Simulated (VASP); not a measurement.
# SrAl2H2 (P-3m1) in VASP: single point with r2SCAN

Aim: the single point of SrAl2H2 with r2SCAN.

All numbers are computed with VASP 6.6.1; they aren't measurements. Logs are shortened: lines on timing, memory, paths and dates and some standing lists are left out, and cuts for length are marked.

## 1. Starting point

The structure is trigonal, space group P-3m1 (No. 164). Conventional cell: a = 4.536 Å, b = 4.536 Å, c = 4.732 Å, α = 90.00°, β = 90.00°, γ = 120.00°. H (site symmetry 3m) is surrounded by 1 Al at 1.71 Å. Al (site symmetry 3m) has 1 H at 1.71 Å as nearest neighbours. Sr (site symmetry -3m) has 6 H at 2.66 Å as nearest neighbours.

## 2. Single point, r2SCAN

POSCAR

```
SrAl2H2
1.0
    4.5358994400      0.0000000000      0.0000000000
   -2.2679497200      3.9281993800      0.0000000000
    0.0000000000      0.0000000000      4.7324587600
H Al Sr
2 2 1
Direct
    0.3333000000      0.6667000000      0.0976000000
    0.6667000000      0.3333000000      0.9024000000
    0.3333000000      0.6667000000      0.4589000000
    0.6667000000      0.3333000000      0.5411000000
    0.0000000000      0.0000000000      0.0000000000
```

INCAR.step1

```
SYSTEM = SrAl2H2
PREC = Accurate
ENCUT = 520
ISMEAR = -1
SIGMA = 0.0443
LREAL = .False.
LASPH = .True.
NELM = 100
NBANDS = 17
GGA = PE
ALGO = Normal
EDIFF = 1E-4
LWAVE = .True.
LCHARG = .False.
```

INCAR.step2

```
SYSTEM = SrAl2H2
PREC = Accurate
ENCUT = 520
EDIFF = 1E-6
ISMEAR = -1
SIGMA = 0.0443
LREAL = .False.
LASPH = .True.
NELM = 100
ALGO = Normal
ISIF = 2
LWAVE = .False.
LCHARG = .True.
METAGGA = R2SCAN
LMIXTAU = .True.
LELF = .True.
LVHAR = .True.
NBANDS = 17
ISTART = 1
```

KPOINTS

```
regular mesh
0
Gamma
  9 9 7
  0 0 0
```

Potentials or basis: VASP PAW PBE potentials, release 64 (H, Al, Sr_sv).

Command:

```sh
cat potpaw_PBE.64/H/POTCAR potpaw_PBE.64/Al/POTCAR potpaw_PBE.64/Sr_sv/POTCAR > POTCAR
cp INCAR.step1 INCAR
mpirun -np 1 vasp_std > vasp.out
cp INCAR.step2 INCAR
mpirun -np 1 vasp_std > vasp.out
```

OUTCAR:

```text
SYSTEM = SrAl2H2
   PREC = Accurate
   ENCUT = 520
   EDIFF = 1E-6
   ISMEAR = -1
   LREAL = .False.
   LASPH = .True.
   NELM = 100
   ISIF = 2
   METAGGA = R2SCAN
   ISTART = 1

 ion  position               nearest neighbor table
   1  0.333  0.667  0.098-   3 1.71   5 2.66   5 2.66   5 2.66
   2  0.667  0.333  0.902-   4 1.71   5 2.66   5 2.66   5 2.66
   3  0.333  0.667  0.459-   1 1.71   4 2.65   4 2.65   4 2.65   5 3.40   5 3.40   5 3.40   5 3.66
                             5 3.66   5 3.66
   4  0.667  0.333  0.541-   2 1.71   3 2.65   3 2.65   3 2.65   5 3.40   5 3.40   5 3.40   5 3.66
                             5 3.66   5 3.66
   5  0.000  0.000  0.000-   1 2.66   2 2.66   1 2.66   2 2.66   2 2.66   1 2.66   3 3.40   4 3.40
                             4 3.40   3 3.40   4 3.40   3 3.40   4 3.66   3 3.66   3 3.66   4 3.66

  LATTYP: Found a hexagonal cell.
 ALAT       =     4.5358994400
 C/A-ratio  =     1.0433341441

  Lattice vectors:

 A1 = (   4.5358994400,   0.0000000000,   0.0000000000)
 A2 = (  -2.2679497200,   3.9281993800,   0.0000000000)
 A3 = (   0.0000000000,   0.0000000000,   4.7324587600)

Analysis of symmetry for initial positions (statically):
=====================================================================
 Subroutine PRICEL returns:
 Original cell was already a primitive cell.

 Routine SETGRP: Setting up the symmetry group for a
 hexagonal supercell.

 Subroutine GETGRP returns: Found  4 space group operations
 (whereof  4 operations were pure point group operations)
 out of a pool of 24 trial point group operations.

The static configuration has the point symmetry C_2h.

Analysis of symmetry for dynamics (positions and initial velocities):
=====================================================================
 Subroutine PRICEL returns:
 Original cell was already a primitive cell.

 Routine SETGRP: Setting up the symmetry group for a
 hexagonal supercell.

 Subroutine GETGRP returns: Found  4 space group operations
 (whereof  4 operations were pure point group operations)
 out of a pool of 24 trial point group operations.

The dynamic configuration has the point symmetry C_2h.

 Subroutine INISYM returns: Found  4 space group operations
 (whereof  4 operations are pure point group operations),
 and found     1 'primitive' translations

----------------------------------------------------------------------------------------

                                     Primitive cell

  volume of cell :      84.3226

  direct lattice vectors                    reciprocal lattice vectors
     4.535899440  0.000000000  0.000000000     0.220463441  0.127284782  0.000000000
    -2.267949720  3.928199380  0.000000000     0.000000000  0.254569563  0.000000000
     0.000000000  0.000000000  4.732458760     0.000000000  0.000000000  0.211306649

  length of vectors
     4.535899440  4.535895314  4.732458760     0.254569332  0.254569563  0.211306649

  position of ions in fractional coordinates (direct lattice)
     0.333300000  0.666700000  0.097600000
     0.666700000  0.333300000  0.902400000
     0.333300000  0.666700000  0.458900000
     0.666700000  0.333300000  0.541100000
     0.000000000  0.000000000  0.000000000

  ion indices of the primitive-cell ions
   primitive index   ion index
                 1           1
                 2           2
                 3           3
                 4           4
                 5           5

----------------------------------------------------------------------------------------

 KPOINTS: regular mesh

Automatic generation of k-mesh.
 Grid dimensions read from file:
 generate k-points for:    9    9    7

 Generating k-lattice:

  Cartesian coordinates                     Fractional coordinates (reciprocal lattice)
     0.024495938  0.014142754  0.000000000     0.111111111  0.000000000  0.000000000
     0.000000000  0.028285507  0.000000000     0.000000000  0.111111111  0.000000000
     0.000000000  0.000000000  0.030186664     0.000000000  0.000000000  0.142857143

  Length of vectors
     0.028285481  0.028285507  0.030186664

  Shift w.r.t. Gamma in fractional coordinates (k-lattice)
     0.000000000  0.000000000  0.000000000

 Subroutine IBZKPT returns following result:
 ===========================================

 Found    160 irreducible k-points:

 Following reciprocal coordinates:
            Coordinates               Weight
  0.000000  0.000000  0.000000      1.000000
  0.111111  0.000000  0.000000      4.000000
 -0.111111  0.111111  0.000000      2.000000
  0.222222  0.000000  0.000000      4.000000
 -0.222222  0.222222  0.000000      2.000000
  0.333333  0.000000  0.000000      4.000000
[... 16 lines left out ...]
 -0.222222 -0.444444  0.000000      4.000000
  0.444444  0.333333  0.000000      4.000000
 [... further k-points ...]
   k-points           NKPTS =    160   k-points in BZ     NKDIM =    160   number of bands    NBANDS=     17
   number of dos      NEDOS =    301   number of ions     NIONS =      5
   total plane-waves  NPLWV =  46656
   dimension x,y,z NGX =    36 NGY =   36 NGZ =   36
   dimension x,y,z NGXF=    72 NGYF=   72 NGZF=   72
   ions per type =               2   2   1
   NGX,Y,Z   is equivalent  to a cutoff of  13.19, 13.19, 12.65 a.u.
   NGXF,Y,Z  is equivalent  to a cutoff of  26.39, 26.39, 25.29 a.u.
 SYSTEM =  SrAl2H2
   PREC   = accura    normal or accurate (medium, high low for compatibility)
   ISTART =      1    job   : 0-new  1-cont  2-samecut
   ICHARG =      0    charge: 1-file 2-atom 10-const
   ISPIN  =      1    spin polarized calculation?
   LNONCOLLINEAR =      F non collinear calculations
   LSORBIT =      F    spin-orbit coupling
   LASPH  =      T    aspherical Exc in radial PAW
   ENCUT  =  520.0 eV  38.22 Ry    6.18 a.u.   8.43  8.43  8.80*2*pi/ulx,y,z
   NELM   =    100;   NELMIN=  2; NELMDL=  0     # of ELM steps
   EDIFF  = 0.1E-05   stopping-criterion for ELM
   LREAL  =      F    real-space projection
   EDIFFG = 0.1E-04   stopping-criterion for IOM
   NSW    =      0    number of steps for IOM
   IBRION =     -1    ionic relax: 0-MD 1-quasi-New 2-CG
   NFREE  =      0    steps in history (QN), initial steepest desc. (CG)
   ISIF   =      2    stress and relaxation
   ISYM   =      2    0-nonsym 1-usesym 2-fastsym
   POTIM  = 0.5000    time-step for ionic-motion
   TEBEG  =    0.0;   TEEND  =   0.0 temperature during run
   PSTRESS=    0.0 pullay stress
   NELECT =      18.0000    total number of electrons
   NUPDOWN=      -1.0000    fix difference up-down
   EMIN   =  10.00;   EMAX   =-10.00  energy-range for DOS
   EFERMI =   0.00;   METHOD = LEGACY
   ISMEAR =    -1;   SIGMA  =   0.04  broadening in eV -4-tet -1-fermi 0-gaus
   EFERMI_NEDOS =   21; number of points for ismear=-14 and -15
   IALGO  =     38    algorithm
   IMIX   =      4    mixing-type and parameters
     AMIX     =   0.40;   BMIX     =  1.00
     AMIX_MAG =   1.60;   BMIX_MAG =  1.00
  volume/ion in A,a.u.               =      16.86       113.81
  Fermi-wavevector in a.u.,A,eV,Ry     =   0.978403  1.848913 13.024480  0.957272
  Thomas-Fermi vector in A             =   2.109176
   LORBIT       =      0    0 simple, 1 ext, 2 COOP (PROOUT), +10 PAW based schemes
   METAGGA = R2SCAN    functional components
   LHFCALC =     F    Hartree Fock is set to
   AEXX    =    0.0000 exact exchange contribution
   IVDW    =     0    specifies the selected vdW correction
   LEPSILON=     F    determine dielectric tensor
   LRPA    =     F    only Hartree local field effects (RPA)
 non-spin polarized calculation
  energy-cutoff  :      520.00
  volume of cell :       84.32
 maximum number of plane-waves:      2301
 NGX is ok and might be reduce to    36
   NGX = 17   NGY = 17   NGZ = 17

 number of electron      18.0000000 magnetization

 Free energy of the ion-electron system (eV)
  ---------------------------------------------------
  ext. energy  EPLUGINS =         0.00000000
  ---------------------------------------------------
  free energy    TOTEN  =       -37.34758454 eV

  energy without entropy =      -37.34650580  energy(sigma->0) =      -37.34704517

 E-fermi :   4.0946     XC(G=0):  -9.4556

 val. band max:        4.0582490053   @ k =   0.4444   0.0000   0.0000
 cond. band min:       4.2375844463   @ k =  -0.3333   0.3333   0.1429
 fundamental gap:      0.1793354410
 Fermi energy:         4.0945511677

 k-point     1 :       0.0000    0.0000    0.0000
  band No.  band energies     occupation
      1     -33.1938      2.00000
      2     -14.6055      2.00000
      3     -14.5523      2.00000
      4     -14.5523      2.00000
      5      -5.0935      2.00000
      6      -0.5136      2.00000
[... 9 lines left out ...]
     16       8.8214      0.00000
     17       8.8222      0.00000

 k-point     2 :       0.1111    0.0000    0.0000
  band No.  band energies     occupation
      1     -33.1932      2.00000
      2     -14.6034      2.00000
      3     -14.5685      2.00000
      4     -14.5552      2.00000
      5      -4.9653      2.00000
      6      -0.7007      2.00000
[... 9 lines left out ...]
     16       8.7092      0.00000
     17       9.0901      0.00000

 k-point     3 :      -0.1111    0.1111    0.0000
  band No.  band energies     occupation
      1     -33.1932      2.00000
      2     -14.6034      2.00000
      3     -14.5685      2.00000
      4     -14.5552      2.00000
      5      -4.9653      2.00000
      6      -0.7006      2.00000
[... 9 lines left out ...]
     16       8.7083      0.00000
     17       9.0896      0.00000

 k-point     4 :       0.2222    0.0000    0.0000
  band No.  band energies     occupation
      1     -33.1916      2.00000
      2     -14.6092      2.00000
      3     -14.5978      2.00000
      4     -14.5625      2.00000
      5      -4.5982      2.00000
      6      -1.1774      2.00000
[... 9 lines left out ...]
     16       9.2760      0.00000
     17       9.9100      0.00000
[... 343 lines left out ...]
      1     -33.1882      2.00000
      2     -14.6640      2.00000
      3     -14.6108      2.00000
      4     -14.5860      2.00000
      5      -3.1911      2.00000
      6      -2.4644      2.00000
[... 9 lines left out ...]
     16      10.2787      0.00000
     17      10.9847      0.00000

 k-point    23 :      -0.2222   -0.4444    0.0000
  band No.  band energies     occupation
      1     -33.1882      2.00000
      2     -14.6640      2.00000
      3     -14.6108      2.00000
      4     -14.5860      2.00000
      5      -3.1914      2.00000
      6      -2.4640      2.00000
[... 9 lines left out ...]
     16      10.2787      0.00000
     17      10.9851      0.00000

 k-point    24 :       0.4444    0.3333    0.0000
  band No.  band energies     occupation
      1     -33.1882      2.00000
      2     -14.6640      2.00000
      3     -14.6108      2.00000
      4     -14.5860      2.00000
      5      -3.1917      2.00000
      6      -2.4635      2.00000
[... 9 lines left out ...]
     16      10.2787      0.00000
     17      10.9848      0.00000

 [... further k-points ...]
[... 5 lines left out ...]
  --------------------------------------------------------------------------------------
  -------------------------------------------------------------------------------------
  Total       -0.2007463     -0.1990647     -0.1630819      0.0014559      0.0004099     -0.0007100
  in kB       -3.8142959     -3.7823450     -3.0986502      0.0276623      0.0077885     -0.0134897
  external PRESSURE =      -3.5650970 kB  Pullay stress =       0.0000000 kB

 VOLUME and BASIS-vectors are now :
 -----------------------------------------------------------------------------
  energy-cutoff  :      520.00
  volume of cell :       84.32
      direct lattice vectors                 reciprocal lattice vectors
     4.535899440  0.000000000  0.000000000     0.220463441  0.127284782  0.000000000
    -2.267949720  3.928199380  0.000000000     0.000000000  0.254569563  0.000000000
     0.000000000  0.000000000  4.732458760     0.000000000  0.000000000  0.211306649

 POSITION                                       TOTAL-FORCE (eV/Angst)
 -----------------------------------------------------------------------------------
     -0.00023      2.61893      0.46189         0.000359     -0.000207      0.107985
      2.26818      1.30927      4.27057        -0.000359      0.000207     -0.107985
     -0.00023      2.61893      2.17173         0.002916     -0.001684     -0.050300
      2.26818      1.30927      2.56073        -0.002916      0.001684      0.050300
      0.00000      0.00000      0.00000        -0.000000     -0.000000      0.000000
 -----------------------------------------------------------------------------------
    total drift:                               -0.000000     -0.000000      0.000000

  FREE ENERGIE OF THE ION-ELECTRON SYSTEM (eV)
  ---------------------------------------------------
  free  energy   TOTEN  =       -37.3475845431 eV

  energy  without entropy=      -37.3465057962  energy(sigma->0) =      -37.34704517
```

Wall time 6.8 min (1 thread of Intel Xeon Platinum 8488C (Sapphire Rapids), shared host); peak memory 0.39 GiB.

Results:

```
Free energy            : -37.3476 eV
Pressure               : -0.4 GPa
Largest force          : 0.108 eV/Å
Band gap on the k mesh : none (metal or under the smearing width)
```

Forces on the atoms (eV/Å):
```
H    0.000  0.000  0.108
H    0.000  0.000 -0.108
Al   0.003 -0.002 -0.050
Al  -0.003  0.002  0.050
Sr   0.000  0.000  0.000
```

Caveat: the PAW data sets were made with another functional, which shifts forces and pressure a little.
